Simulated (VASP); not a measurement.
# YPt3 (Pm-3m) in VASP: notebook

Runs on YPt3. Level: PBE. Tasks: single point, relaxation of cell and atoms.

Everything below comes from runs of VASP 6.6.1. Logs are shortened: lines on timing, memory, paths and dates and some standing lists are left out, and cuts for length are marked.

### Step 1. The cell of the first run

It takes space group Pm-3m (No. 221, cubic). Conventional cell: a = 4.122 Å, b = 4.122 Å, c = 4.122 Å, α = 90.00°, β = 90.00°, γ = 90.00°. Y (site symmetry m-3m) has 12 Pt at 2.91 Å within 3.8 Å. Within 3.8 Å of Pt (site symmetry 4/mmm) lie 4 Y at 2.91 Å and 8 Pt at 2.91 Å.

### Step 2. Single point, PBE

The input, INCAR:

```
SYSTEM = YPt3
ALGO     = Normal         ! electronic algorithm
EDIFF    = 1E-6           ! SCF threshold, eV
ENCUT    = 520            ! plane-wave cutoff, eV
GGA      = PE             ! functional
ISIF     = 2              ! what is computed and relaxed
ISMEAR   = 0              ! smearing method
LASPH    = .TRUE.         ! aspherical terms in the spheres
LCHARG   = .FALSE.        ! write CHGCAR
LREAL    = .FALSE.        ! projectors in reciprocal space
LWAVE    = .FALSE.        ! write WAVECAR
NBANDS   = 28             ! bands
NELM     = 100            ! most SCF steps
PREC     = Accurate       ! precision mode
SIGMA    = 0.1            ! smearing width, eV
```

The input, KPOINTS:

```
k-points
0
G
  10 10 10
  0 0 0
```

The input, POSCAR:

```
YPt3
1.0
    4.1222353890      0.0000000000      0.0000000000
    0.0000000000      4.1222353890      0.0000000000
    0.0000000000      0.0000000000      4.1222353890
Y Pt
1 3
Direct
    0.0000000000      0.0000000000      0.0000000000
    0.0000000000      0.5000000000      0.5000000000
    0.5000000000      0.0000000000      0.5000000000
    0.5000000000      0.5000000000      0.0000000000
```

Potentials or basis: VASP PAW PBE potentials, release 64 (Y_sv, Pt).

Command:

```
> cat potpaw_PBE.64/Y_sv/POTCAR potpaw_PBE.64/Pt/POTCAR > POTCAR
> mpirun -np 1 vasp_std > vasp.out
```

OUTCAR:

```text
SYSTEM = YPt3
   EDIFF = 1E-6
   ENCUT = 520
   GGA = PE
   ISIF = 2
   ISMEAR = 0
   LASPH = .TRUE.
   LREAL = .FALSE.
   NELM = 100
   PREC = Accurate

 ion  position               nearest neighbor table
   1  0.000  0.000  0.000-   2 2.91   3 2.91   4 2.91   2 2.91   3 2.91   2 2.91   4 2.91   2 2.91
                             3 2.91   4 2.91   3 2.91   4 2.91
   2  0.000  0.500  0.500-   1 2.91   3 2.91   4 2.91   1 2.91   4 2.91   1 2.91   3 2.91   1 2.91
                             3 2.91   4 2.91   4 2.91   3 2.91
   3  0.500  0.000  0.500-   1 2.91   2 2.91   4 2.91   1 2.91   4 2.91   2 2.91   4 2.91   4 2.91
                             1 2.91   2 2.91   1 2.91   2 2.91
   4  0.500  0.500  0.000-   1 2.91   2 2.91   3 2.91   2 2.91   3 2.91   1 2.91   3 2.91   3 2.91
                             1 2.91   2 2.91   2 2.91   1 2.91

  LATTYP: Found a simple cubic cell.
 ALAT       =     4.1222353890

  Lattice vectors:

 A1 = (   4.1222353890,   0.0000000000,   0.0000000000)
 A2 = (   0.0000000000,   4.1222353890,   0.0000000000)
 A3 = (   0.0000000000,   0.0000000000,   4.1222353890)

Analysis of symmetry for initial positions (statically):
=====================================================================
 Subroutine PRICEL returns:
 Original cell was already a primitive cell.

 Routine SETGRP: Setting up the symmetry group for a
 simple cubic supercell.

 Subroutine GETGRP returns: Found 48 space group operations
 (whereof 48 operations were pure point group operations)
 out of a pool of 48 trial point group operations.

The static configuration has the point symmetry O_h .

Analysis of symmetry for dynamics (positions and initial velocities):
=====================================================================
 Subroutine PRICEL returns:
 Original cell was already a primitive cell.

 Routine SETGRP: Setting up the symmetry group for a
 simple cubic supercell.

 Subroutine GETGRP returns: Found 48 space group operations
 (whereof 48 operations were pure point group operations)
 out of a pool of 48 trial point group operations.

The dynamic configuration has the point symmetry O_h .

 Subroutine INISYM returns: Found 48 space group operations
 (whereof 48 operations are pure point group operations),
 and found     1 'primitive' translations

----------------------------------------------------------------------------------------

                                     Primitive cell

[... 88 lines left out ...]
   ISPIN  =      1    spin polarized calculation?
   LNONCOLLINEAR =      F non collinear calculations
   LSORBIT =      F    spin-orbit coupling
   LASPH  =      T    aspherical Exc in radial PAW
   ENCUT  =  520.0 eV  38.22 Ry    6.18 a.u.   7.66  7.66  7.66*2*pi/ulx,y,z
   NELM   =    100;   NELMIN=  2; NELMDL= -5     # of ELM steps
   EDIFF  = 0.1E-05   stopping-criterion for ELM
   LREAL  =      F    real-space projection
   EDIFFG = 0.1E-04   stopping-criterion for IOM
   NSW    =      0    number of steps for IOM
   IBRION =     -1    ionic relax: 0-MD 1-quasi-New 2-CG
   NFREE  =      0    steps in history (QN), initial steepest desc. (CG)
   ISIF   =      2    stress and relaxation
   ISYM   =      2    0-nonsym 1-usesym 2-fastsym
   POTIM  = 0.5000    time-step for ionic-motion
   TEBEG  =    0.0;   TEEND  =   0.0 temperature during run
   PSTRESS=    0.0 pullay stress
   NELECT =      41.0000    total number of electrons
   NUPDOWN=      -1.0000    fix difference up-down
   EMIN   =  10.00;   EMAX   =-10.00  energy-range for DOS
   EFERMI =   0.00;   METHOD = LEGACY
   ISMEAR =     0;   SIGMA  =   0.10  broadening in eV -4-tet -1-fermi 0-gaus
   EFERMI_NEDOS =   21; number of points for ismear=-14 and -15
   IALGO  =     38    algorithm
   IMIX   =      4    mixing-type and parameters
     AMIX     =   0.40;   BMIX     =  1.00
     AMIX_MAG =   1.60;   BMIX_MAG =  1.00
  volume/ion in A,a.u.               =      17.51       118.18
  Fermi-wavevector in a.u.,A,eV,Ry     =   1.369420  2.587829 25.515157  1.875311
  Thomas-Fermi vector in A             =   2.495297
   LORBIT       =      0    0 simple, 1 ext, 2 COOP (PROOUT), +10 PAW based schemes
   GGA     = PE    functional components
   LHFCALC =     F    Hartree Fock is set to
   AEXX    =    0.0000 exact exchange contribution
   IVDW    =     0    specifies the selected vdW correction
   LEPSILON=     F    determine dielectric tensor
   LRPA    =     F    only Hartree local field effects (RPA)
 non-spin polarized calculation
 Gauss-broadening in eV      SIGMA  =   0.10
  energy-cutoff  :      520.00
  volume of cell :       70.05
 maximum number of plane-waves:      1924
 NGX is ok and might be reduce to    32
   NGX = 15   NGY = 15   NGZ = 15

 number of electron      40.9999989 magnetization

 Free energy of the ion-electron system (eV)
  ---------------------------------------------------
  ext. energy  EPLUGINS =         0.00000000
  ---------------------------------------------------
  free energy    TOTEN  =       -28.69807585 eV

  energy without entropy =      -28.68144624  energy(sigma->0) =      -28.68976105

 E-fermi :   8.2179     XC(G=0): -12.4831

 val. band max:        8.2122516156   @ k =   0.5000   0.1000   0.1000
 cond. band min:       8.2245231194   @ k =   0.3000   0.2000   0.2000
 fundamental gap:      0.0122715038
 Fermi energy:         8.2179272877

 k-point     1 :       0.0000    0.0000    0.0000
  band No.  band energies     occupation
      1     -33.2029      2.00000
      2     -13.2742      2.00000
      3     -13.2742      2.00000
      4     -13.2742      2.00000
      5       0.1417      2.00000
      6       2.7741      2.00000
[... 733 lines left out ...]
     27      14.9975      0.00000
     28      15.6831      0.00000

 [... further k-points ...]
[... 5 lines left out ...]
  --------------------------------------------------------------------------------------
  -------------------------------------------------------------------------------------
  Total       -0.1272250     -0.1272250     -0.1272250     -0.0000000      0.0000000     -0.0000000
  in kB       -2.9099441     -2.9099441     -2.9099441     -0.0000000      0.0000000     -0.0000000
  external PRESSURE =      -2.9099441 kB  Pullay stress =       0.0000000 kB

 VOLUME and BASIS-vectors are now :
 -----------------------------------------------------------------------------
  energy-cutoff  :      520.00
  volume of cell :       70.05
      direct lattice vectors                 reciprocal lattice vectors
     4.122235389  0.000000000  0.000000000     0.242586826  0.000000000  0.000000000
     0.000000000  4.122235389  0.000000000     0.000000000  0.242586826  0.000000000
     0.000000000  0.000000000  4.122235389     0.000000000  0.000000000  0.242586826

 POSITION                                       TOTAL-FORCE (eV/Angst)
 -----------------------------------------------------------------------------------
      0.00000      0.00000      0.00000         0.000000      0.000000      0.000000
      0.00000      2.06112      2.06112         0.000000      0.000000      0.000000
      2.06112      0.00000      2.06112         0.000000      0.000000      0.000000
      2.06112      2.06112      0.00000         0.000000      0.000000      0.000000
 -----------------------------------------------------------------------------------
    total drift:                                0.000000     -0.000000     -0.000000

  FREE ENERGIE OF THE ION-ELECTRON SYSTEM (eV)
  ---------------------------------------------------
  free  energy   TOTEN  =       -28.6980758506 eV

  energy  without entropy=      -28.6814462434  energy(sigma->0) =      -28.68976105
```

OSZICAR:

```text
N       E                     dE             d eps       ncg     rms          rms(c)
DAV:   1     0.233518931620E+03    0.23352E+03   -0.20989E+04  3136   0.142E+03
DAV:   2    -0.195233430243E+02   -0.25304E+03   -0.24235E+03  3504   0.320E+02
DAV:   3    -0.298896162723E+02   -0.10366E+02   -0.10170E+02  4184   0.534E+01
DAV:   4    -0.301371814477E+02   -0.24757E+00   -0.24678E+00  4000   0.748E+00
DAV:   5    -0.301431737626E+02   -0.59923E-02   -0.59919E-02  3792   0.103E+00    0.480E+01
DAV:   6    -0.289237503513E+02    0.12194E+01   -0.55238E+00  3592   0.127E+01    0.211E+01
DAV:   7    -0.287561832861E+02    0.16757E+00   -0.98414E-01  3524   0.500E+00    0.131E+01
DAV:   8    -0.287027275929E+02    0.53456E-01   -0.35657E-01  3708   0.350E+00    0.179E+00
DAV:   9    -0.286987158033E+02    0.40118E-02   -0.29267E-02  3388   0.108E+00    0.862E-01
DAV:  10    -0.286980721186E+02    0.64368E-03   -0.22159E-03  3784   0.246E-01    0.183E-01
DAV:  11    -0.286981111528E+02   -0.39034E-04   -0.35604E-04  3456   0.105E-01    0.244E-01
DAV:  12    -0.286980761693E+02    0.34983E-04   -0.99946E-05  3328   0.576E-02    0.461E-02
DAV:  13    -0.286980758506E+02    0.31873E-06   -0.45036E-06  3252   0.137E-02
   1 F= -.28698076E+02 E0= -.28689761E+02  d E =-.166296E-01
```

Wall time 30 s (1 thread of Intel Xeon 6975P-C (Granite Rapids), shared host); peak memory 0.25 GiB.

What came out:

```
Free energy            : -28.6981 eV
Pressure               : -0.3 GPa
Band gap on the k mesh : zero (an odd number of electrons rules out a gap without spin polarisation)
```

Levels at points of the mesh, in eV from the Fermi level:
```tsv
k point	band 19	band 20	band 21	band 22	band 23	band 24
(0.00, 0.00, 0.00)	0.35	0.35	2.85	2.85	2.85	3.89
(0.50, 0.00, 0.00)	-1.71	-0.74	0.35	2.27	2.27	3.38
(0.50, 0.50, 0.00)	-1.56	-1.39	-0.93	1.73	1.73	3.21
(0.50, 0.50, 0.50)	-0.03	-0.03	1.31	1.31	1.31	2.59
```

Caveat: spin-orbit coupling is left out, which moves the levels of the heavy elements.

### Step 3. Relaxation of cell and atoms, PBE

This run uses another cell than the first one, of 16.84 Å³/atom.

The input, INCAR:

```
PREC     = Accurate       # precision mode
ENCUT    = 600            # plane-wave cutoff, eV
EDIFF    = 1E-6           # SCF threshold, eV
ISMEAR   = 0              # smearing method
SIGMA    = 0.1            # smearing width, eV
LREAL    = False          # projectors in reciprocal space
LASPH    = True           # aspherical terms in the spheres
NELM     = 100            # most SCF steps
ALGO     = Fast           # electronic algorithm
ISIF     = 3              # what is computed and relaxed
LWAVE    = False          # write WAVECAR
LCHARG   = False          # write CHGCAR
GGA      = PE             # functional
IBRION   = 2              # ionic algorithm
NSW      = 100            # ionic steps
EDIFFG   = -0.005         # ionic threshold
```

The input, KPOINTS:

```
Automatic mesh
0
Gamma
  10 10 10
```

The input, POSCAR:

```
YPt3
1.0
    4.0690000000      0.0000000000      0.0000000000
    0.0000000000      4.0690000000      0.0000000000
    0.0000000000      0.0000000000      4.0690000000
Y Pt
1 3
Direct
    0.0000000000      0.0000000000      0.0000000000
    0.0000000000      0.5000000000      0.5000000000
    0.5000000000      0.0000000000      0.5000000000
    0.5000000000      0.5000000000      0.0000000000
```

Potentials or basis: VASP PAW PBE potentials, release 64 (Y_sv, Pt).

Command:

```
> cat potpaw_PBE.64/Y_sv/POTCAR potpaw_PBE.64/Pt/POTCAR > POTCAR
> mpirun -np 1 vasp_std > vasp.out
```

Run time: 3.7 min. Hardware: 1 thread of Intel Xeon 6975P-C (Granite Rapids), shared host; peak memory 0.32 GiB.

Results (log left out):

```
Free energy                           : -28.6974 eV
Relaxed volume                        : 17.49 Å³/atom
Relaxed cell                          : a = 4.120 Å, b = 4.120 Å, c = 4.120 Å, α = 90.00°, β = 90.00°, γ = 90.00°
Space group after relaxing (to 0.1 Å) : Pm-3m (No. 221)
Energy gained by relaxing             : 13.5 meV/atom
Ionic steps                           : 4
Pressure after relaxing               : 0.0 GPa
Band gap on the k mesh                : zero (an odd number of electrons rules out a gap without spin polarisation)
```

Step by step:
| step | energy change (eV) | largest force (eV/Å) | pressure (GPa) | volume (Å³) |
| --- | --- | --- | --- | --- |
| 1 | 0.0000 | 0.0000 | 7.00 | 67.37 |
| 2 | 0.1020 | 0.0000 | -9.67 | 74.80 |
| 3 | -0.0541 | 0.0000 | -0.10 | 70.00 |
| 4 | -0.0541 | 0.0000 | -0.01 | 69.95 |

Final structure:
```
Y Pt
1.0
     4.12028    0.00000    0.00000
     0.00000    4.12028    0.00000
     0.00000    0.00000    4.12028
Y Pt
1 3
Direct
  0.00000 0.00000 0.00000
  0.00000 0.50000 0.50000
  0.50000 0.00000 0.50000
  0.50000 0.50000 0.00000
```

Levels at points of the mesh, in eV from the Fermi level:
```tsv
k point	band 18	band 19	band 20	band 21	band 22	band 23	band 24
(0.00, 0.00, 0.00)	0.35	0.35	0.35	2.85	2.85	2.85	3.90
(0.50, 0.00, 0.00)	-1.71	-1.71	-0.75	0.36	2.27	2.27	3.38
(0.50, 0.50, 0.00)	-2.03	-1.57	-1.39	-0.94	1.73	1.73	3.21
(0.50, 0.50, 0.50)	-0.03	-0.03	-0.03	1.32	1.32	1.32	2.59
```

Caveat: spin-orbit coupling is left out, which moves the levels of the heavy elements. Zero-point motion and thermal expansion aren't in these numbers.
